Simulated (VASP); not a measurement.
# EuSnO3 (Pm-3m) in VASP: single point with PBEsol

Aim: the single point of EuSnO3 with PBEsol.

Program: VASP 6.6.1. These are calculated values, not measurements. Logs are shortened: lines on timing, memory, paths and dates and some standing lists are left out, and cuts for length are marked.

### 1 The cell of the first run

The structure is cubic, space group Pm-3m (No. 221). The conventional cell has a = 4.076 Å, b = 4.076 Å, c = 4.076 Å, α = 90.00°, β = 90.00°, γ = 90.00°. Eu (site symmetry m-3m) has 12 O at 2.88 Å and 8 Sn at 3.53 Å within 3.8 Å. Within 2.7 Å of Sn (site symmetry m-3m) lie 6 O at 2.04 Å. Within 2.7 Å of O (site symmetry 4/mmm) lie 2 Sn at 2.04 Å.

### 2 Single point, PBEsol, collinear spin, ferromagnetic start

INCAR

```
SYSTEM = EuSnO3
PREC = Accurate ; ENCUT = 520
EDIFF = 1E-6 ; ISMEAR = -1
SIGMA = 0.1 ; LREAL = .FALSE.
LASPH = .TRUE. ; NELM = 150
ALGO = Normal ; ISIF = 2
LWAVE = .FALSE. ; LCHARG = .TRUE.
ISPIN = 2 ; MAGMOM = 7 0 0 0 0
LORBIT = 11 ; LMAXMIX = 6
GGA = PS ; LELF = .TRUE.
LVHAR = .TRUE. ; NBANDS = 36
```

KPOINTS

```
Automatic mesh
0
G
  6 6 6
  0 0 0
```

POSCAR

```
EuSnO3
1.0
    4.0759956500      0.0000000000      0.0000000000
    0.0000000000      4.0759956500      0.0000000000
    0.0000000000      0.0000000000      4.0759956500
Eu Sn O
1 1 3
Direct
    0.0000000000      0.0000000000      0.0000000000
    0.5000000000      0.5000000000      0.5000000000
    0.5000000000      0.5000000000      0.0000000000
    0.5000000000      0.0000000000      0.5000000000
    0.0000000000      0.5000000000      0.5000000000
```

Potentials or basis: VASP PAW PBE potentials, release 64 (Eu, Sn_d, O).

Command:

```console
cat potpaw_PBE.64/Eu/POTCAR potpaw_PBE.64/Sn_d/POTCAR potpaw_PBE.64/O/POTCAR > POTCAR
mpirun -np 1 vasp_std > vasp.out
```

OUTCAR:

```text
SYSTEM = EuSnO3
   PREC = Accurate
   ENCUT = 520
   EDIFF = 1E-6
   ISMEAR = -1
   LREAL = .FALSE.
   LASPH = .TRUE.
   NELM = 150
   ISIF = 2
   ISPIN = 2
   LORBIT = 11
   GGA = PS

 ion  position               nearest neighbor table
   1  0.000  0.000  0.000-   2 3.53   2 3.53   2 3.53   2 3.53   2 3.53   2 3.53   2 3.53   2 3.53

   2  0.500  0.500  0.500-   3 2.04   4 2.04   5 2.04   3 2.04   4 2.04   5 2.04   1 3.53   1 3.53
                             1 3.53   1 3.53   1 3.53   1 3.53   1 3.53   1 3.53
   3  0.500  0.500  0.000-   2 2.04   2 2.04
   4  0.500  0.000  0.500-   2 2.04   2 2.04
   5  0.000  0.500  0.500-   2 2.04   2 2.04

  LATTYP: Found a simple cubic cell.
 ALAT       =     4.0759956500

  Lattice vectors:

 A1 = (   4.0759956500,   0.0000000000,   0.0000000000)
 A2 = (   0.0000000000,   4.0759956500,   0.0000000000)
 A3 = (   0.0000000000,   0.0000000000,   4.0759956500)

Analysis of symmetry for initial positions (statically):
=====================================================================
 Subroutine PRICEL returns:
 Original cell was already a primitive cell.

 Routine SETGRP: Setting up the symmetry group for a
 simple cubic supercell.

 Subroutine GETGRP returns: Found 48 space group operations
[... 9 lines left out ...]

 Routine SETGRP: Setting up the symmetry group for a
 simple cubic supercell.

 Subroutine GETGRP returns: Found 48 space group operations
 (whereof 48 operations were pure point group operations)
 out of a pool of 48 trial point group operations.

The dynamic configuration has the point symmetry O_h .

Analysis of structural, dynamic, and magnetic symmetry:
=====================================================================
 Subroutine PRICEL returns:
 Original cell was already a primitive cell.

 Routine SETGRP: Setting up the symmetry group for a
 simple cubic supercell.

 Subroutine GETGRP returns: Found 48 space group operations
 (whereof 48 operations were pure point group operations)
 out of a pool of 48 trial point group operations.

The overall configuration has the point symmetry O_h .

 Subroutine INISYM returns: Found 48 space group operations
[... 5 lines left out ...]
                                     Primitive cell

  volume of cell :      67.7175

  direct lattice vectors                    reciprocal lattice vectors
     4.075995650  0.000000000  0.000000000     0.245338829  0.000000000  0.000000000
     0.000000000  4.075995650  0.000000000     0.000000000  0.245338829  0.000000000
     0.000000000  0.000000000  4.075995650     0.000000000  0.000000000  0.245338829

  length of vectors
     4.075995650  4.075995650  4.075995650     0.245338829  0.245338829  0.245338829

  position of ions in fractional coordinates (direct lattice)
     0.000000000  0.000000000  0.000000000
     0.500000000  0.500000000  0.500000000
     0.500000000  0.500000000  0.000000000
     0.500000000  0.000000000  0.500000000
     0.000000000  0.500000000  0.500000000

  ion indices of the primitive-cell ions
   primitive index   ion index
                 1           1
                 2           2
                 3           3
                 4           4
                 5           5

----------------------------------------------------------------------------------------

 KPOINTS: Automatic mesh

Automatic generation of k-mesh.
 Grid dimensions read from file:
 generate k-points for:    6    6    6

 Generating k-lattice:

  Cartesian coordinates                     Fractional coordinates (reciprocal lattice)
     0.040889805  0.000000000  0.000000000     0.166666667  0.000000000  0.000000000
     0.000000000  0.040889805  0.000000000     0.000000000  0.166666667  0.000000000
     0.000000000  0.000000000  0.040889805     0.000000000  0.000000000  0.166666667

  Length of vectors
     0.040889805  0.040889805  0.040889805

  Shift w.r.t. Gamma in fractional coordinates (k-lattice)
     0.000000000  0.000000000  0.000000000

 Subroutine IBZKPT returns following result:
 ===========================================

 Found     20 irreducible k-points:

 Following reciprocal coordinates:
            Coordinates               Weight
  0.000000  0.000000  0.000000      1.000000
  0.166667  0.000000  0.000000      6.000000
  0.333333  0.000000  0.000000      6.000000
  0.500000  0.000000  0.000000      3.000000
  0.166667  0.166667  0.000000     12.000000
  0.333333  0.166667  0.000000     24.000000
[... 12 lines left out ...]
  0.500000  0.500000  0.333333      6.000000
  0.500000  0.500000  0.500000      1.000000
   k-points           NKPTS =     20   k-points in BZ     NKDIM =     20   number of bands    NBANDS=     36
   number of dos      NEDOS =    301   number of ions     NIONS =      5
   total plane-waves  NPLWV =  27000
   dimension x,y,z NGX =    30 NGY =   30 NGZ =   30
   dimension x,y,z NGXF=    60 NGYF=   60 NGZF=   60
   ions per type =               1   1   3
   NGX,Y,Z   is equivalent  to a cutoff of  12.24, 12.24, 12.24 a.u.
   NGXF,Y,Z  is equivalent  to a cutoff of  24.47, 24.47, 24.47 a.u.
 SYSTEM =  EuSnO3
   PREC   = accura    normal or accurate (medium, high low for compatibility)
   ISTART =      0    job   : 0-new  1-cont  2-samecut
   ICHARG =      2    charge: 1-file 2-atom 10-const
   ISPIN  =      2    spin polarized calculation?
   LNONCOLLINEAR =      F non collinear calculations
   LSORBIT =      F    spin-orbit coupling
   LASPH  =      T    aspherical Exc in radial PAW
   ENCUT  =  520.0 eV  38.22 Ry    6.18 a.u.   7.58  7.58  7.58*2*pi/ulx,y,z
   NELM   =    150;   NELMIN=  2; NELMDL= -5     # of ELM steps
   EDIFF  = 0.1E-05   stopping-criterion for ELM
   LREAL  =      F    real-space projection
   EDIFFG = 0.1E-04   stopping-criterion for IOM
   NSW    =      0    number of steps for IOM
   IBRION =     -1    ionic relax: 0-MD 1-quasi-New 2-CG
   NFREE  =      0    steps in history (QN), initial steepest desc. (CG)
   ISIF   =      2    stress and relaxation
   ISYM   =      2    0-nonsym 1-usesym 2-fastsym
   POTIM  = 0.5000    time-step for ionic-motion
   TEBEG  =    0.0;   TEEND  =   0.0 temperature during run
   PSTRESS=    0.0 pullay stress
   NELECT =      49.0000    total number of electrons
   NUPDOWN=      -1.0000    fix difference up-down
   EMIN   =  10.00;   EMAX   =-10.00  energy-range for DOS
   EFERMI =   0.00;   METHOD = LEGACY
   ISMEAR =    -1;   SIGMA  =   0.10  broadening in eV -4-tet -1-fermi 0-gaus
   EFERMI_NEDOS =   21; number of points for ismear=-14 and -15
   IALGO  =     38    algorithm
   IMIX   =      4    mixing-type and parameters
     AMIX     =   0.40;   BMIX     =  1.00
     AMIX_MAG =   1.60;   BMIX_MAG =  1.00
  volume/ion in A,a.u.               =      13.54        91.40
  Fermi-wavevector in a.u.,A,eV,Ry     =   1.469738  2.777401 29.390335  2.160129
  Thomas-Fermi vector in A             =   2.585079
   LORBIT       =     11    0 simple, 1 ext, 2 COOP (PROOUT), +10 PAW based schemes
   GGA     = PS    functional components
   LHFCALC =     F    Hartree Fock is set to
   AEXX    =    0.0000 exact exchange contribution
   IVDW    =     0    specifies the selected vdW correction
   LEPSILON=     F    determine dielectric tensor
   LRPA    =     F    only Hartree local field effects (RPA)
 spin polarized calculation
  energy-cutoff  :      520.00
  volume of cell :       67.72
 maximum number of plane-waves:      1856
   NGX = 15   NGY = 15   NGZ = 15

 number of electron      48.9999984 magnetization       6.8436483

 Free energy of the ion-electron system (eV)
  ---------------------------------------------------
  ext. energy  EPLUGINS =         0.00000000
  ---------------------------------------------------
  free energy    TOTEN  =       -42.62859846 eV

  energy without entropy =      -42.54955703  energy(sigma->0) =      -42.58907775

 E-fermi :   7.3438     XC(G=0): -11.5419

 val. band max:        7.2111562619   @ k =   0.1667   0.1667   0.0000
 cond. band min:       7.6798999387   @ k =   0.1667   0.1667   0.1667
 fundamental gap:      0.4687436769
 Fermi energy:         7.3437667238

 spin component 1

 k-point     1 :       0.0000    0.0000    0.0000
  band No.  band energies     occupation
      1     -34.4955      1.00000
      2     -16.0749      1.00000
      3     -16.0749      1.00000
      4     -15.0546      1.00000
      5     -15.0546      1.00000
      6     -15.0546      1.00000
[... 28 lines left out ...]
     35      10.2537      0.00000
     36      17.3299      0.00000

 k-point     2 :       0.1667    0.0000    0.0000
  band No.  band energies     occupation
      1     -34.4936      1.00000
      2     -16.0736      1.00000
      3     -15.9942      1.00000
      4     -15.0627      1.00000
      5     -15.0627      1.00000
      6     -15.0544      1.00000
[... 28 lines left out ...]
     35      10.6348      0.00000
     36      16.8438      0.00000

 k-point     3 :       0.3333    0.0000    0.0000
  band No.  band energies     occupation
      1     -34.4900      1.00000
      2     -16.0709      1.00000
      3     -15.8427      1.00000
      4     -15.0787      1.00000
      5     -15.0787      1.00000
      6     -15.0539      1.00000
[... 28 lines left out ...]
     35      11.4762      0.00000
     36      15.4098      0.00000
[... 586 lines left out ...]
 k-point    19 :       0.5000    0.5000    0.3333
  band No.  band energies     occupation
      1     -34.4764      1.00000
      2     -15.5244      1.00000
      3     -15.3603      1.00000
      4     -15.1170      1.00000
      5     -15.1124      1.00000
      6     -15.1124      1.00000
[... 28 lines left out ...]
     35      13.1302      0.00000
     36      14.3298      0.00000

 k-point    20 :       0.5000    0.5000    0.5000
  band No.  band energies     occupation
      1     -34.4747      1.00000
      2     -15.3601      1.00000
      3     -15.3601      1.00000
      4     -15.1236      1.00000
      5     -15.1236      1.00000
      6     -15.1236      1.00000
[... 28 lines left out ...]
     35      13.9300      0.00000
     36      14.4382      0.00000
 Fermi energy:         7.3437667238

 spin component 2

 k-point     1 :       0.0000    0.0000    0.0000
  band No.  band energies     occupation
      1     -31.4340      1.00000
      2     -16.0788      1.00000
      3     -16.0788      1.00000
      4     -15.0535      1.00000
      5     -15.0535      1.00000
      6     -15.0535      1.00000
[... 28 lines left out ...]
     35      11.7703      0.00000
     36      17.4825      0.00000

 k-point     2 :       0.1667    0.0000    0.0000
  band No.  band energies     occupation
      1     -31.4314      1.00000
      2     -16.0775      1.00000
      3     -15.9951      1.00000
      4     -15.0600      1.00000
      5     -15.0600      1.00000
      6     -15.0533      1.00000
[... 28 lines left out ...]
     35      11.8123      0.00000
     36      17.0192      0.00000

 k-point     3 :       0.3333    0.0000    0.0000
  band No.  band energies     occupation
      1     -31.4261      1.00000
      2     -16.0749      1.00000
      3     -15.8307      1.00000
      4     -15.0731      1.00000
      5     -15.0731      1.00000
      6     -15.0529      1.00000
[... 28 lines left out ...]
     35      12.2891      0.00000
     36      15.7116      0.00000
[... 586 lines left out ...]
 k-point    19 :       0.5000    0.5000    0.3333
  band No.  band energies     occupation
      1     -31.4071      1.00000
      2     -15.5256      1.00000
      3     -15.3602      1.00000
      4     -15.1056      1.00000
      5     -15.1003      1.00000
      6     -15.1003      1.00000
[... 28 lines left out ...]
     35      13.3108      0.00000
     36      14.8267      0.00000

 k-point    20 :       0.5000    0.5000    0.5000
  band No.  band energies     occupation
      1     -31.4048      1.00000
      2     -15.3600      1.00000
      3     -15.3600      1.00000
      4     -15.1086      1.00000
      5     -15.1086      1.00000
      6     -15.1086      1.00000
[... 28 lines left out ...]
     35      13.9583      0.00000
     36      14.9307      0.00000

------------------------ aborting loop because EDIFF is reached ----------------------------------------

  FORCE on cell =-STRESS in cart. coord.  units (eV):
  Direction    XX          YY          ZZ          XY          YZ          ZX
  --------------------------------------------------------------------------------------
  -------------------------------------------------------------------------------------
  Total        0.3397472      0.3397472      0.3397472     -0.0000000     -0.0000000      0.0000000
  in kB        8.0383218      8.0383218      8.0383218     -0.0000000     -0.0000000      0.0000000
  external PRESSURE =       8.0383218 kB  Pullay stress =       0.0000000 kB

 VOLUME and BASIS-vectors are now :
 -----------------------------------------------------------------------------
  energy-cutoff  :      520.00
  volume of cell :       67.72
      direct lattice vectors                 reciprocal lattice vectors
     4.075995650  0.000000000  0.000000000     0.245338829  0.000000000  0.000000000
     0.000000000  4.075995650  0.000000000     0.000000000  0.245338829  0.000000000
     0.000000000  0.000000000  4.075995650     0.000000000  0.000000000  0.245338829

 POSITION                                       TOTAL-FORCE (eV/Angst)
 -----------------------------------------------------------------------------------
      0.00000      0.00000      0.00000         0.000000      0.000000      0.000000
      2.03800      2.03800      2.03800         0.000000      0.000000      0.000000
      2.03800      2.03800      0.00000         0.000000      0.000000      0.000000
      2.03800      0.00000      2.03800         0.000000      0.000000      0.000000
      0.00000      2.03800      2.03800         0.000000      0.000000      0.000000
 -----------------------------------------------------------------------------------
    total drift:                                0.000000      0.000000     -0.000000

  FREE ENERGIE OF THE ION-ELECTRON SYSTEM (eV)
  ---------------------------------------------------
  free  energy   TOTEN  =       -42.6285984605 eV

  energy  without entropy=      -42.5495570345  energy(sigma->0) =      -42.58907775

 total charge

# of ion       s       p       d       f       tot
--------------------------------------------------
    1        2.011   5.729   0.210   6.708  14.659
    2        0.941   1.140  10.430   0.000  12.511
    3        1.561   3.457   0.000   0.000   5.018
    4        1.561   3.457   0.000   0.000   5.018
    5        1.561   3.457   0.000   0.000   5.018
--------------------------------------------------
tot          7.634  17.240  10.640   6.708  42.223

 magnetization (x)

# of ion       s       p       d       f       tot
--------------------------------------------------
    1       -0.015  -0.107   0.035   6.674   6.588
    2       -0.000   0.001   0.001   0.000   0.002
    3        0.001  -0.015   0.000   0.000  -0.015
    4        0.001  -0.015   0.000   0.000  -0.015
    5        0.001  -0.015   0.000   0.000  -0.015
--------------------------------------------------
tot         -0.013  -0.152   0.036   6.674   6.546
```

Wall time 2.8 min (1 thread of AMD EPYC 9755, shared host); peak memory 0.21 GiB.

What came out:

| Item | Value |
| --- | --- |
| Free energy | -42.6286 eV |
| Pressure | 0.8 GPa |
| Net moment | 6.84 μB per cell |
| Site moments | Eu +6.59; Sn +0.00; O -0.01 μB |
| Valence electrons inside the program's atomic spheres | Eu 14.66; Sn 12.51; O 5.02 |

Caveat: the PAW data sets were made with another functional, which shifts forces and pressure a little; spin-orbit coupling is left out, which moves the levels of the heavy elements; a cell with one magnetic atom can't hold antiferromagnetic order, which such compounds often take; without U or exact exchange the f levels are misplaced, which can shift volumes. With open d or f shells a metallic result of PBEsol can be an artefact of self-interaction; +U or a hybrid may open a gap.
